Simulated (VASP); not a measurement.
**Which magnetic order does YCrO4 take?**

Wanted: the lowest of several collinear orders of YCrO4. The start is a cell from a database of measured crystal structures.

Method: PBE, DFT+U (Cr d 3.5 eV), spin-polarised, from parallel moments; plane waves and PAW (Y_sv, Cr_pv, O), in the first sound run; inputs show where later runs differ, in VASP 6.6.1.

### Step 1. Set-up

The structure is tetragonal, space group I4_1/amd (No. 141). The conventional cell has a = 7.112 Å, b = 7.112 Å, c = 6.251 Å, α = 90.00°, β = 90.00°, γ = 90.00°. Nearest to Y lie 8 O at 2.32 to 2.45 Å. Nearest to Cr lie 4 O at 1.67 Å. O has 1 Cr at 1.67 Å and 2 Y at 2.32 to 2.45 Å nearest. Farther neighbours and most contacts between anions are not listed.

### Step 2. Magnetic order, 12 atoms, start order ferro

Each run starts from other signs of the moments at the same geometry and cutoff; gentle mixing helps it keep them. Any wave vector in a name is a fraction of the reciprocal vectors of the first cell as typed.

The input, INCAR:

```
SYSTEM = YCrO4
PREC = Normal
ENCUT = 480
EDIFF = 1E-06
NELM = 150
ISMEAR = -1
SIGMA = 0.1
LREAL = .FALSE.
ALGO = Normal
GGA = PE
NBANDS = 58
ISPIN = 2
MAGMOM = 0 0 3 3 0 0 0 0 0 0 0 0
LDAU = .TRUE.
LDAUTYPE = 2
LDAUL = -1 2 -1
LDAUU = 0 3.5 0
LDAUJ = 0 0 0
LDAUPRINT = 1
LASPH = .TRUE.
LMAXMIX = 4
LORBIT = 11
LWAVE = .FALSE.
LCHARG = .TRUE.
KPAR = 4
AMIX = 0.2
BMIX = 1E-04
AMIX_MAG = 0.8
BMIX_MAG = 1E-04
```

The input, POSCAR:

```
YCrO4
1.0
   -3.5560000000      3.5560000000      3.1255000000
    3.5560000000     -3.5560000000      3.1255000000
    3.5560000000      3.5560000000     -3.1255000000
Y Cr O
2 2 8
Direct
    0.0000000000      0.0000000000      0.0000000000
    0.7500000000      0.2500000000      0.5000000000
    0.5000000000      0.5000000000      0.0000000000
    0.2500000000      0.7500000000      0.5000000000
    0.5140000000      0.3320000000      0.1820000000
    0.0820000000      0.4000000000      0.3180000000
    0.1500000000      0.3320000000      0.8180000000
    0.0820000000      0.7640000000      0.6820000000
    0.2360000000      0.9180000000      0.3180000000
    0.6680000000      0.4860000000      0.8180000000
    0.6000000000      0.9180000000      0.6820000000
    0.6680000000      0.8500000000      0.1820000000
```

The input, KPOINTS:

```
Automatic mesh
0
Gamma
6 6 6
0 0 0
```

The projector-augmented-wave data sets are Y_sv, Cr_pv and O (PBE family, release 64).

Run with:

```console
$ mpirun -np 4 vasp_std
```

The program printed:

```text
[banner, memory and clock lines left out]
running    4 mpi-ranks, on    1 nodes
 distrk:  each k-point on    1 cores,    4 groups
 distr:  one band on    1 cores,    1 groups

 POSCAR found type information on POSCAR Y CrO
 POSCAR found :  3 types and      12 ions
 LDA part: xc-table for (Slater+PW92), standard interpolation
 POSCAR, INCAR and KPOINTS ok, starting setup
 FFT: planning ... GRIDC
 FFT: planning ... GRID_SOFT
 FFT: planning ... GRID
 WAVECAR not read
 entering main loop
       N       E                     dE             d eps       ncg     rms          rms(c)
DAV:   1     0.977902530282E+03    0.97790E+03   -0.49394E+04  6960   0.159E+03
DAV:   2    -0.202553952045E+02   -0.99816E+03   -0.95250E+03  8198   0.451E+02
DAV:   3    -0.118677003881E+03   -0.98422E+02   -0.97504E+02  8286   0.149E+02
DAV:   4    -0.122371734449E+03   -0.36947E+01   -0.36802E+01 10920   0.259E+01
DAV:   5    -0.122493753904E+03   -0.12202E+00   -0.12191E+00 10000   0.394E+00    0.795E+01
DAV:   6    -0.955622590517E+02    0.26931E+02   -0.64902E+01  9860   0.614E+01    0.419E+01
DAV:   7    -0.954961537486E+02    0.66105E-01   -0.21218E+01  8486   0.210E+01    0.418E+01
DAV:   8    -0.954174940573E+02    0.78660E-01   -0.35284E+00 10726   0.912E+00    0.322E+01
DAV:   9    -0.961995880256E+02   -0.78209E+00   -0.25822E+00  9706   0.150E+01    0.111E+01
DAV:  10    -0.954614889625E+02    0.73810E+00   -0.18257E+00  9430   0.150E+01    0.325E+00
DAV:  11    -0.954431351782E+02    0.18354E-01   -0.19071E-01  9600   0.293E+00    0.319E+00
DAV:  12    -0.954427325512E+02    0.40263E-03   -0.97287E-03  9798   0.412E-01    0.384E+00
DAV:  13    -0.954422889107E+02    0.44364E-03   -0.35572E-03 10544   0.353E-01    0.327E+00
DAV:  14    -0.954457994808E+02   -0.35106E-02   -0.37068E-03  9276   0.395E-01    0.880E-01
DAV:  15    -0.954455617888E+02    0.23769E-03   -0.28083E-03  8720   0.462E-01    0.359E-01
DAV:  16    -0.954457228634E+02   -0.16107E-03   -0.74321E-04  8512   0.128E-01    0.217E-01
DAV:  17    -0.954457956002E+02   -0.72737E-04   -0.14687E-04  9716   0.923E-02    0.114E-01
DAV:  18    -0.954457915023E+02    0.40978E-05   -0.65571E-05  9168   0.477E-02    0.493E-02
DAV:  19    -0.954457979550E+02   -0.64527E-05   -0.29863E-05  9522   0.242E-02    0.297E-02
DAV:  20    -0.954457969284E+02    0.10266E-05   -0.59123E-06  8880   0.177E-02    0.105E-02
DAV:  21    -0.954457974639E+02   -0.53557E-06   -0.10546E-06  4800   0.652E-03
   1 F= -.95445797E+02 E0= -.95435386E+02  d E =-.208229E-01  mag=     2.0000
```

Run time: 73 s. Hardware: 4 MPI ranks of Intel Xeon 6975P-C (Granite Rapids), shared host; peak memory 1.8 GiB; 4.8 min of CPU time.

Lines that name or quote the potential files are left out of all logs, and their timing lines are given in words.

Parts of OUTCAR (step 2):

```text
ion  position               nearest neighbor table
   1  0.000  0.000  0.000-   6 2.32   8 2.32   9 2.32  11 2.32   5 2.45  10 2.45  12 2.45   7 2.45
                             3 3.13   3 3.13   2 3.88   2 3.88   2 3.88   2 3.88
   2  0.750  0.250  0.500-   5 2.32   7 2.32  10 2.32  12 2.32   8 2.45   9 2.45   6 2.45  11 2.45
                             4 3.13   4 3.13   1 3.88   1 3.88   1 3.88   1 3.88
   3  0.500  0.500  0.000-   5 1.67   7 1.67  10 1.67  12 1.67   1 3.13   1 3.13
   4  0.250  0.750  0.500-   6 1.67   8 1.67   9 1.67  11 1.67   2 3.13   2 3.13
   5  0.514  0.332  0.182-   3 1.67   2 2.32   1 2.45
   6  0.082  0.400  0.318-   4 1.67   1 2.32   2 2.45
   7  0.150  0.332  0.818-   3 1.67   2 2.32   1 2.45
   8  0.082  0.764  0.682-   4 1.67   1 2.32   2 2.45
   9  0.236  0.918  0.318-   4 1.67   1 2.32   2 2.45
  10  0.668  0.486  0.818-   3 1.67   2 2.32   1 2.45
  11  0.600  0.918  0.682-   4 1.67   1 2.32   2 2.45
  12  0.668  0.850  0.182-   3 1.67   2 2.32   1 2.45

  LATTYP: Found a body centered tetragonal cell.
 ALAT       =     7.1120000000
 C/A-ratio  =     0.8789370079

 Subroutine GETGRP returns: Found 16 space group operations
 (whereof  8 operations were pure point group operations)

The static configuration has the point symmetry D_2d.
 The point group associated with its full space group is D_4h.

 Found     30 irreducible k-points:

   k-points           NKPTS =     30   k-points in BZ     NKDIM =     30   number of bands    NBANDS=     58

   dimension x,y,z NGX =    32 NGY =   32 NGZ =   32
   dimension x,y,z NGXF=    64 NGYF=   64 NGZF=   64

   ENCUT  =  480.0 eV  35.28 Ry    5.94 a.u.  10.58 10.58 10.58*2*pi/ulx,y,z

   NELECT =      94.0000    total number of electrons

 k-points in reciprocal lattice and weights: Automatic mesh
   0.00000000  0.00000000  0.00000000       0.005
   0.16666667  0.00000000 -0.00000000       0.037
   0.33333333  0.00000000  0.00000000       0.037
   0.50000000  0.00000000  0.00000000       0.019
   0.16666667  0.16666667 -0.00000000       0.037
   0.33333333  0.16666667  0.00000000       0.074
   0.50000000  0.16666667  0.00000000       0.074
  -0.33333333  0.16666667 -0.00000000       0.074
  -0.16666667  0.16666667  0.00000000       0.019
[...]
-0.33333333 -0.33333333  0.33333333       0.009
   0.50000000  0.50000000  0.50000000       0.005

atom =   3  type =  2  l = 2

 onsite density matrix

spin component  1

  0.3634 -0.0000  0.0000 -0.0000 -0.0000
 -0.0000  0.4742  0.0000  0.0000  0.0000
  0.0000  0.0000  0.9871 -0.0000 -0.0000
 -0.0000  0.0000 -0.0000  0.4742 -0.0000
 -0.0000  0.0000 -0.0000 -0.0000  0.4729

spin component  2

  0.2733 -0.0000 -0.0000 -0.0000  0.0000
 -0.0000  0.4440 -0.0000 -0.0000 -0.0000
 -0.0000 -0.0000  0.2162  0.0000 -0.0000
 -0.0000 -0.0000  0.0000  0.4440  0.0000
  0.0000 -0.0000 -0.0000  0.0000  0.4222

 occupancies and eigenvectors

  o =  0.2162  v =  0.0000  0.0000  0.0000  0.0000  0.0000  0.0000 -0.0000 -1.0000  0.0000 -0.0000      0.0000  0.0000  0.0000  0.0000  0.0000  0.0000  0.0000  0.0000  0.0000  0.0000
  o =  0.2733  v =  0.0000  0.0000  0.0000  0.0000  0.0000  1.0000  0.0000  0.0000  0.0000  0.0000      0.0000  0.0000  0.0000  0.0000  0.0000  0.0000  0.0000  0.0000  0.0000  0.0000
  o =  0.3634  v =  1.0000  0.0000  0.0000  0.0000  0.0000  0.0000  0.0000  0.0000  0.0000  0.0000      0.0000  0.0000  0.0000  0.0000  0.0000  0.0000  0.0000  0.0000  0.0000  0.0000
  o =  0.4222  v =  0.0000  0.0000  0.0000  0.0000  0.0000  0.0000 -0.0000 -0.0000 -0.0000  1.0000      0.0000  0.0000  0.0000  0.0000  0.0000  0.0000  0.0000  0.0000  0.0000  0.0000
  o =  0.4440  v =  0.0000  0.0000  0.0000  0.0000  0.0000  0.0000 -0.8255  0.0000 -0.5644 -0.0000      0.0000  0.0000  0.0000  0.0000  0.0000  0.0000  0.0000  0.0000  0.0000  0.0000
  o =  0.4440  v =  0.0000  0.0000  0.0000  0.0000  0.0000  0.0000 -0.5644  0.0000  0.8255  0.0000      0.0000  0.0000  0.0000  0.0000  0.0000  0.0000  0.0000  0.0000  0.0000  0.0000
  o =  0.4729  v =  0.0000 -0.0000 -0.0000 -0.0000 -1.0000  0.0000  0.0000  0.0000  0.0000  0.0000      0.0000  0.0000  0.0000  0.0000  0.0000  0.0000  0.0000  0.0000  0.0000  0.0000
  o =  0.4742  v =  0.0000 -0.9715 -0.0000  0.2369  0.0000  0.0000  0.0000  0.0000  0.0000  0.0000      0.0000  0.0000  0.0000  0.0000  0.0000  0.0000  0.0000  0.0000  0.0000  0.0000
  o =  0.4742  v =  0.0000  0.2369  0.0000  0.9715 -0.0000  0.0000  0.0000  0.0000  0.0000  0.0000      0.0000  0.0000  0.0000  0.0000  0.0000  0.0000  0.0000  0.0000  0.0000  0.0000
  o =  0.9871  v =  0.0000  0.0000 -1.0000  0.0000 -0.0000  0.0000  0.0000  0.0000  0.0000  0.0000      0.0000  0.0000  0.0000  0.0000  0.0000  0.0000  0.0000  0.0000  0.0000  0.0000

atom =   4  type =  2  l = 2

 onsite density matrix

spin component  1

  0.3634 -0.0000  0.0000 -0.0000 -0.0000
 -0.0000  0.4742 -0.0000  0.0000  0.0000
  0.0000 -0.0000  0.9871 -0.0000 -0.0000
 -0.0000  0.0000 -0.0000  0.4742  0.0000
 -0.0000  0.0000 -0.0000  0.0000  0.4729

spin component  2

  0.2733 -0.0000 -0.0000 -0.0000  0.0000
 -0.0000  0.4440 -0.0000 -0.0000 -0.0000
 -0.0000 -0.0000  0.2162  0.0000 -0.0000
 -0.0000 -0.0000  0.0000  0.4440 -0.0000
  0.0000 -0.0000 -0.0000 -0.0000  0.4222

 occupancies and eigenvectors

  o =  0.2162  v =  0.0000  0.0000  0.0000  0.0000  0.0000  0.0000 -0.0000 -1.0000  0.0000  0.0000      0.0000  0.0000  0.0000  0.0000  0.0000  0.0000  0.0000  0.0000  0.0000  0.0000
  o =  0.2733  v =  0.0000  0.0000  0.0000  0.0000  0.0000  1.0000  0.0000  0.0000  0.0000  0.0000      0.0000  0.0000  0.0000  0.0000  0.0000  0.0000  0.0000  0.0000  0.0000  0.0000
  o =  0.3634  v =  1.0000  0.0000  0.0000  0.0000  0.0000  0.0000  0.0000  0.0000  0.0000  0.0000      0.0000  0.0000  0.0000  0.0000  0.0000  0.0000  0.0000  0.0000  0.0000  0.0000
  o =  0.4222  v =  0.0000  0.0000  0.0000  0.0000  0.0000  0.0000  0.0000 -0.0000  0.0000 -1.0000      0.0000  0.0000  0.0000  0.0000  0.0000  0.0000  0.0000  0.0000  0.0000  0.0000
  o =  0.4440  v =  0.0000  0.0000  0.0000  0.0000  0.0000  0.0000  0.8648 -0.0000  0.5022  0.0000      0.0000  0.0000  0.0000  0.0000  0.0000  0.0000  0.0000  0.0000  0.0000  0.0000
  o =  0.4440  v =  0.0000  0.0000  0.0000  0.0000  0.0000  0.0000 -0.5022  0.0000  0.8648  0.0000      0.0000  0.0000  0.0000  0.0000  0.0000  0.0000  0.0000  0.0000  0.0000  0.0000
  o =  0.4729  v =  0.0000 -0.0000 -0.0000 -0.0000 -1.0000  0.0000  0.0000  0.0000  0.0000  0.0000      0.0000  0.0000  0.0000  0.0000  0.0000  0.0000  0.0000  0.0000  0.0000  0.0000
  o =  0.4742  v =  0.0000  0.5148  0.0000  0.8573 -0.0000  0.0000  0.0000  0.0000  0.0000  0.0000      0.0000  0.0000  0.0000  0.0000  0.0000  0.0000  0.0000  0.0000  0.0000  0.0000
  o =  0.4742  v =  0.0000  0.8573  0.0000 -0.5148 -0.0000  0.0000  0.0000  0.0000  0.0000  0.0000      0.0000  0.0000  0.0000  0.0000  0.0000  0.0000  0.0000  0.0000  0.0000  0.0000
  o =  0.9871  v =  0.0000 -0.0000  1.0000  0.0000 -0.0000  0.0000  0.0000  0.0000  0.0000  0.0000      0.0000  0.0000  0.0000  0.0000  0.0000  0.0000  0.0000  0.0000  0.0000  0.0000

 average (electrostatic) potential at core
       1 -36.6314       2 -36.6314       3 -74.9649       4 -74.9649       5 -72.2657
       6 -72.2657       7 -72.2657       8 -72.2657       9 -72.2657      10 -72.2657
      11 -72.2657      12 -72.2657

 E-fermi :   3.4243

 spin component 1
 k-point     1 :       0.0000    0.0000    0.0000
  band No.  band energies     occupation
    ...
     45       0.9199      1.00000
     46       1.3242      1.00000
     47       2.5204      0.99988
     48       3.0868      0.96691
     49       3.3344      0.71075
     50       4.4598      0.00003
     51       4.6334      0.00001
     52       5.7000      0.00000
     53       6.1212      0.00000
     54       6.1212      0.00000
    ...

 k-point     2 :       0.1667    0.0000   -0.0000
  band No.  band energies     occupation
    ...
     44       0.9659      1.00000
     45       1.0170      1.00000
     46       1.2941      1.00000
     47       2.6141      0.99970
     48       3.1020      0.96168
     49       3.5169      0.28362
     50       4.4433      0.00004
     51       4.7832      0.00000
     52       5.5354      0.00000
     53       6.0416      0.00000
    ...

 k-point     3 :       0.3333    0.0000    0.0000
  band No.  band energies     occupation
    ...
     44       0.7407      1.00000
     45       1.0897      1.00000
     46       1.2291      1.00000
     47       2.8212      0.99760
     48       3.1330      0.94847
     49       3.8804      0.01035
     50       4.3978      0.00006
     51       5.0765      0.00000
     52       5.2238      0.00000
     53       5.9024      0.00000
    ...

 k-point     4 :       0.5000    0.0000    0.0000
  band No.  band energies     occupation
    ...
     44       0.5182      1.00000
     45       1.1563      1.00000
     46       1.1584      1.00000
     47       2.9364      0.99245
     48       3.1443      0.94269
     49       4.0922      0.00126
     50       4.3447      0.00010
     51       4.9694      0.00000
     52       5.3386      0.00000
     53       5.9013      0.00000
    ...

 k-point     5 :       0.1667    0.1667   -0.0000
  band No.  band energies     occupation
    ...
     44       1.0026      1.00000
     45       1.0286      1.00000
     46       1.2502      1.00000
     47       2.7889      0.99826
     48       3.1546      0.93681
     49       3.8168      0.01935
     50       4.3781      0.00007
     51       5.0937      0.00000
     52       5.2159      0.00000
     53       6.0260      0.00000
    ...

 k-point     6 :       0.3333    0.1667    0.0000
  band No.  band energies     occupation
    ...
     44       0.7063      1.00000
     45       1.0305      1.00000
     46       1.1542      1.00000
     47       2.9385      0.99229
     48       3.1446      0.94249
     49       4.1127      0.00102
     50       4.3229      0.00013
     51       4.9556      0.00000
     52       5.3670      0.00000
     53       5.8908      0.00000
    ...

  Total        7.9242630      7.9242630      9.0896259      0.0000000     -0.0000000      0.0000000
  in kB       80.3094158     80.3094158     92.1199281      0.0000000     -0.0000000      0.0000000
  external PRESSURE =      84.2462532 kB  Pullay stress =       0.0000000 kB

  energy-cutoff  :      480.00
  volume of cell :      158.09
      direct lattice vectors                 reciprocal lattice vectors
    -3.556000000  3.556000000  3.125500000     0.000000000  0.140607424  0.159974404
     3.556000000 -3.556000000  3.125500000     0.140607424  0.000000000  0.159974404
     3.556000000  3.556000000 -3.125500000     0.140607424  0.140607424  0.000000000

 POSITION                                       TOTAL-FORCE (eV/Angst)
 -----------------------------------------------------------------------------------
      0.00000      0.00000      0.00000         0.000000      0.000000     -0.000000
      0.00000      3.55600      1.56275        -0.000000      0.000000     -0.000000
      0.00000      0.00000      3.12550         0.000000      0.000000     -0.000000
      3.55600      0.00000      1.56275        -0.000000      0.000000     -0.000000
      0.00000      1.29438      2.07533         0.000000      1.541927     -1.296444
      2.26162     -0.00000      0.51258        -1.541927      0.000000     -1.296444
      3.55600      2.26162     -1.05017         0.000000     -1.541927     -1.296444
      4.85038      0.00000      0.51258         1.541927      0.000000     -1.296444
      3.55600     -1.29438      2.61292        -0.000000     -1.541927      1.296444
      2.26162      3.55600      1.05017        -1.541927     -0.000000      1.296444
      3.55600      1.29438      2.61292        -0.000000      1.541927      1.296444
      1.29438      0.00000      4.17567         1.541927      0.000000      1.296444
 -----------------------------------------------------------------------------------
    total drift:                               -0.000000     -0.000000      0.000000

  FREE ENERGIE OF THE ION-ELECTRON SYSTEM (eV)
  ---------------------------------------------------
  free  energy   TOTEN  =       -95.4457974639 eV

  energy  without entropy=      -95.4249745826  energy(sigma->0) =      -95.43538602

 total charge
# of ion       s       p       d       f       tot
--------------------------------------------------
    1        2.148   6.396   0.865   0.125   9.533
    2        2.148   6.396   0.865   0.125   9.533
    3        0.546   6.681   4.509   0.000  11.737
    4        0.546   6.681   4.509   0.000  11.737
    5        1.581   3.475   0.000   0.000   5.057
    6        1.581   3.475   0.000   0.000   5.057
    7        1.581   3.475   0.000   0.000   5.057
    8        1.581   3.475   0.000   0.000   5.057
    9        1.581   3.475   0.000   0.000   5.057
   10        1.581   3.475   0.000   0.000   5.057
   11        1.581   3.475   0.000   0.000   5.057
   12        1.581   3.475   0.000   0.000   5.057
--------------------------------------------------
tot         18.037  53.957  10.747   0.250  82.991

 magnetization (x)
# of ion       s       p       d       f       tot
--------------------------------------------------
    1        0.005   0.008   0.019   0.001   0.034
    2        0.005   0.008   0.019   0.001   0.034
    3        0.005   0.006   0.972   0.000   0.982
    4        0.005   0.006   0.972   0.000   0.982
    5       -0.000  -0.009   0.000   0.000  -0.009
    6       -0.000  -0.009   0.000   0.000  -0.009
    7       -0.000  -0.009   0.000   0.000  -0.009
    8       -0.000  -0.009   0.000   0.000  -0.009
    9       -0.000  -0.009   0.000   0.000  -0.009
   10       -0.000  -0.009   0.000   0.000  -0.009
   11       -0.000  -0.009   0.000   0.000  -0.009
   12       -0.000  -0.009   0.000   0.000  -0.009
--------------------------------------------------
tot          0.017  -0.043   1.981   0.002   1.958

[... 6 further parts left out ...]
```

The magnetic state follows from one typed start and may not be the lowest. The gap is read on the k-mesh alone, so it is an upper bound where the band edges lie off the mesh. The gap is under twice the smearing width, so the edge states are partly filled and the run can't tell a small gap from a semimetal.

Numbers from this step:

```yaml
electronic_cycles: 21
electrons: 94
free_energy_toten: -95.4458 eV
energy_at_zero_smearing: -95.4354 eV
fermi_energy: 3.424 eV
moment_of_the_cell_from_the_last_line_of_the_log: 2 μB
metallic: no
gap_on_the_k_mesh: 0.1555 eV
least_direct_gap_on_the_k_mesh: 0.2476 eV
```

Spin moment in the PAW sphere by atom:

```csv
atom,spin moment in the PAW sphere (μB)
Y1,0.034
Y2,0.034
Cr3,0.982
Cr4,0.982
O5,-0.009
O6,-0.009
O7,-0.009
O8,-0.009
O9,-0.009
O10,-0.009
O11,-0.009
O12,-0.009
```

Force by atom:

```csv
atom,x (eV/Å),y (eV/Å),z (eV/Å),size
Y1,0.00,0.00,0.00,0.00
Y2,0.00,0.00,0.00,0.00
Cr3,0.00,0.00,0.00,0.00
Cr4,0.00,0.00,0.00,0.00
O5,0.00,1.54,-1.30,2.01
O6,-1.54,0.00,-1.30,2.01
O7,0.00,-1.54,-1.30,2.01
O8,1.54,0.00,-1.30,2.01
O9,0.00,-1.54,1.30,2.01
O10,-1.54,0.00,1.30,2.01
O11,0.00,1.54,1.30,2.01
O12,1.54,0.00,1.30,2.01
```

(Part 1 of 3 ends here.)

[Lines on the potential files, build, host, timing and source positions are cut from VASP's logs without a mark.]

[Logs are printed without paths, hosts, clocks, repeated set-up lines and the standing remarks that a program may print on its own settings, such as how far it seeks lower states.]

[Hosts, paths, dates, database ids (printed as entryN), source tags and the programs' standing remarks are cut or masked in the printed files.]

[Runs that stopped without an error message from VASP are left out.]

[In band tables of VASP the shares of atoms and orbitals are scaled to a sum of 1 inside the atoms' spheres.]
